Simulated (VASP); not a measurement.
# C in VASP: settings compared, part 2 of 2

VASP 6.6.1. The steps go on from the part before.

## Step 6: Single point, HSE06 (uniaxial x strain +4.0%)

POSCAR

```
C
1.0
    0.0000000000      1.7833700000      1.7833700000
    1.8547048000      0.0000000000      1.7833700000
    1.8547048000      1.7833700000      0.0000000000
C
2
Direct
    0.0000000000      0.0000000000      0.0000000000
    0.2500000000      0.2500000000      0.2500000000
```

INCAR.step1

```
  PREC = Accurate
  ENCUT = 520
  EDIFF = 1E-5
  ISMEAR = 0
  SIGMA = 0.01
  LREAL = False
  LASPH = True
  NELM = 60
  ALGO = Normal
  ISIF = 2
  LWAVE = True
  LCHARG = False
  GGA = PE
  NBANDS = 11
  LUSENCCL = False
```

INCAR.step2

```
  PREC = Accurate
  ENCUT = 520
  EDIFF = 1E-6
  ISMEAR = 0
  SIGMA = 0.01
  LREAL = False
  LASPH = True
  NELM = 60
  ALGO = Normal
  ISIF = 2
  LWAVE = False
  LCHARG = False
  GGA = PE
  LHFCALC = True
  HFSCREEN = 0.2079
  PRECFOCK = Normal
  ISTART = 1
  NBANDS = 11
  LUSENCCL = False
```

KPOINTS

```
regular mesh
0
Gamma
  6 6 6
```

Potentials or basis: VASP PAW PBE potentials, release 64 (C).

Command:

```bash
$ cat potpaw_PBE.64/C/POTCAR > POTCAR
$ cp INCAR.step1 INCAR
$ mpirun -np 1 vasp_std > vasp.out
$ cp INCAR.step2 INCAR
$ mpirun -np 1 vasp_std > vasp.out
```

OUTCAR:

```text
PREC = Accurate
   ENCUT = 520
   EDIFF = 1E-6
   ISMEAR = 0
   LREAL = False
   LASPH = True
   NELM = 60
   ISIF = 2
   GGA = PE
   LHFCALC = True
   HFSCREEN = 0.2079
   PRECFOCK = Normal
   ISTART = 1

 ion  position               nearest neighbor table
   1  0.000  0.000  0.000-   2 1.57   2 1.57   2 1.57   2 1.57
   2  0.250  0.250  0.250-   1 1.57   1 1.57   1 1.57   1 1.57

  LATTYP: Found a body centered tetragonal cell.
 ALAT       =     2.5220660407
 C/A-ratio  =     1.4707821049

  Lattice vectors:

 A1 = (   1.8547048000,   0.0000000000,   1.7833700000)
 A2 = (   1.8547048000,   0.0000000000,  -1.7833700000)
 A3 = (  -1.8547048000,   1.7833700000,   0.0000000000)

Analysis of symmetry for initial positions (statically):
=====================================================================
 Subroutine PRICEL returns:
 Original cell was already a primitive cell.

 Routine SETGRP: Setting up the symmetry group for a
 body centered tetragonal supercell.

 Subroutine GETGRP returns: Found 16 space group operations
 (whereof  8 operations were pure point group operations)
 out of a pool of 16 trial point group operations.

The static configuration has the point symmetry D_2d.
 The point group associated with its full space group is D_4h.

Analysis of symmetry for dynamics (positions and initial velocities):
=====================================================================
 Subroutine PRICEL returns:
 Original cell was already a primitive cell.

 Routine SETGRP: Setting up the symmetry group for a
 body centered tetragonal supercell.

 Subroutine GETGRP returns: Found 16 space group operations
 (whereof  8 operations were pure point group operations)
 out of a pool of 16 trial point group operations.

The dynamic configuration has the point symmetry D_2d.
 The point group associated with its full space group is D_4h.

[... 131 lines left out ...]
   HFSCREEN=    0.2079 screening length (either q_TF or 0.3 A-1)
   HFSCREENC=   0.2079 screening length for correlation (either q_TF or 0.3 A-1)
   ENCUTFOCK=  -1.0 apply spherical cutoff to Coloumb kernel
   IVDW    =     0    specifies the selected vdW correction
   LEPSILON=     F    determine dielectric tensor
   LRPA    =     F    only Hartree local field effects (RPA)
 non-spin polarized calculation
 Gauss-broadening in eV      SIGMA  =   0.01
  energy-cutoff  :      520.00
  volume of cell :       11.80
 maximum number of plane-waves:       334
  NGX = 16; NGY = 16; NGZ = 16

 number of electron       8.0000000 magnetization

 Free energy of the ion-electron system (eV)
  ---------------------------------------------------
  ext. energy  EPLUGINS =         0.00000000
  ---------------------------------------------------
  free energy    TOTEN  =       -20.96076369 eV

  energy without entropy =      -20.96076369  energy(sigma->0) =      -20.96076369

 E-fermi :   8.9168     XC(G=0): -10.6742

 val. band max:        8.7720447035   @ k =   0.0000   0.0000   0.0000
 cond. band min:      13.4861134142   @ k =   0.3333   0.3333   0.0000
 fundamental gap:      4.7140687108
 Fermi energy:         8.9168314081

 k-point     1 :       0.0000    0.0000    0.0000
  band No.  band energies     occupation
      1     -14.4247      2.00000
      2       8.1421      2.00000
      3       8.7720      2.00000
      4       8.7720      2.00000
      5      15.2687      0.00000
      6      15.2687      0.00000
      7      15.7613      0.00000
      8      22.8648      0.00000
      9      28.9016      0.00000
     10      35.1850      0.00000
     11      36.0443      0.00000
[... 309 lines left out ...]
 k-point    24 :       0.3333   -0.3333    0.1667
  band No.  band energies     occupation
      1      -6.4717      2.00000
      2      -3.8761      2.00000
      3       0.4316      2.00000
      4       2.3468      2.00000
      5      18.1764      0.00000
      6      19.1586      0.00000
      7      23.5836      0.00000
      8      23.6625      0.00000
      9      28.5073      0.00000
     10      33.9182      0.00000
     11      37.8038      0.00000

 [... further k-points ...]

------------------------ aborting loop because EDIFF is reached ----------------------------------------

  FORCE on cell =-STRESS in cart. coord.  units (eV):
  Direction    XX          YY          ZZ          XY          YZ          ZX
  --------------------------------------------------------------------------------------
  -------------------------------------------------------------------------------------
  Total       -3.6016146     -0.7859611     -0.7859611      0.0000000      0.0000000     -0.0000000
  in kB     -489.1252834   -106.7391901   -106.7391901      0.0000000      0.0000000     -0.0000000
  external PRESSURE =    -234.2012212 kB  Pullay stress =       0.0000000 kB

 VOLUME and BASIS-vectors are now :
 -----------------------------------------------------------------------------
  energy-cutoff  :      520.00
  volume of cell :       11.80
      direct lattice vectors                 reciprocal lattice vectors
     0.000000000  1.783370000  1.783370000    -0.269584680  0.280368067  0.280368067
     1.854704800  0.000000000  1.783370000     0.269584680 -0.280368067  0.280368067
     1.854704800  1.783370000  0.000000000     0.269584680  0.280368067 -0.280368067

 POSITION                                       TOTAL-FORCE (eV/Angst)
 -----------------------------------------------------------------------------------
      0.00000      0.00000      0.00000        -0.000000     -0.000000     -0.000000
      0.92735      0.89168      0.89168         0.000000      0.000000      0.000000
 -----------------------------------------------------------------------------------
    total drift:                                0.000000      0.000000     -0.000000

  FREE ENERGIE OF THE ION-ELECTRON SYSTEM (eV)
  ---------------------------------------------------
  free  energy   TOTEN  =       -20.9607636919 eV

  energy  without entropy=      -20.9607636919  energy(sigma->0) =      -20.96076369
```

OUTCAR.step1:

```text
PREC = Accurate
   ENCUT = 520
   EDIFF = 1E-5
   ISMEAR = 0
   LREAL = False
[... 561 lines left out ...]
      0.00000      0.00000      0.00000         0.000000      0.000000      0.000000
      0.92735      0.89168      0.89168         0.000000     -0.000000     -0.000000
 -----------------------------------------------------------------------------------
    total drift:                                0.000000      0.000000      0.000000

  FREE ENERGIE OF THE ION-ELECTRON SYSTEM (eV)
  ---------------------------------------------------
  free  energy   TOTEN  =       -18.1255834332 eV

  energy  without entropy=      -18.1255834332  energy(sigma->0) =      -18.12558343
```

It took 14 min on 1 × NVIDIA H100 80GB with 1 thread of AMD EPYC 7R13 (Zen 3), shared host; peak memory 1.2 GiB.

What came out:

```
Free energy            : -20.9608 eV
Pressure               : -23.4 GPa
Band gap on the k mesh : 4.71 eV (least direct gap 6.50 eV)
```

Stress tensor (GPa, compression positive):
```
-48.91   0.00   0.00
  0.00 -10.67   0.00
  0.00   0.00 -10.67
```

Caveat: the k points lie up to 0.50 Å⁻¹ apart; the cell differs from its parent crystal (uniaxial x strain +4.0%); the PAW data sets were made with another functional, which shifts forces and pressure a little. A k mesh can miss the band edges.

## Step 7: Summary

```csv
level,cell,k mesh,grid for exact exchange (PRECFOCK),share of exact exchange,screening parameter,gap on the mesh (eV),pressure (GPa)
PBE,"a = 2.598 Å, angles 60.0°, 2 atoms",8 × 8 × 8,-,-,-,3.94,-30.9
PBE,"a = 2.535 Å, angles 60.0°, 2 atoms",8 × 8 × 8,-,-,-,4.10,-4.0
PBE,"a = 2.528, b = 2.528, c = 2.522 Å, angles 60.1, 60.1, 59.8°, 2 atoms",8 × 8 × 8,-,-,-,4.06,0.3
PBE,"a = 2.522, b = 2.573, c = 2.573 Å, angles 58.7, 60.7, 60.7°, 2 atoms",8 × 8 × 8,-,-,-,3.56,-13.7
HSE06,"a = 2.522, b = 2.573, c = 2.573 Å, angles 58.7, 60.7, 60.7°, 2 atoms",6 × 6 × 6,Normal,0.25,0.2079 1/Å,4.71,-23.4
```

Alike in all rows: task single point; potentials or basis VASP PAW PBE potentials, release 64 (C); no spin polarisation; cutoff (eV) 520; smearing gaussian 0.01 eV.

Caveats: some runs use coarse meshes; the pressure is far from zero, so the cell isn’t at rest at this level (at least some runs); the PAW data sets were made with another functional, which shifts forces and pressure a little (at least some runs).

Total energies depend on the potentials used, so only differences within one code and one set of settings carry meaning.
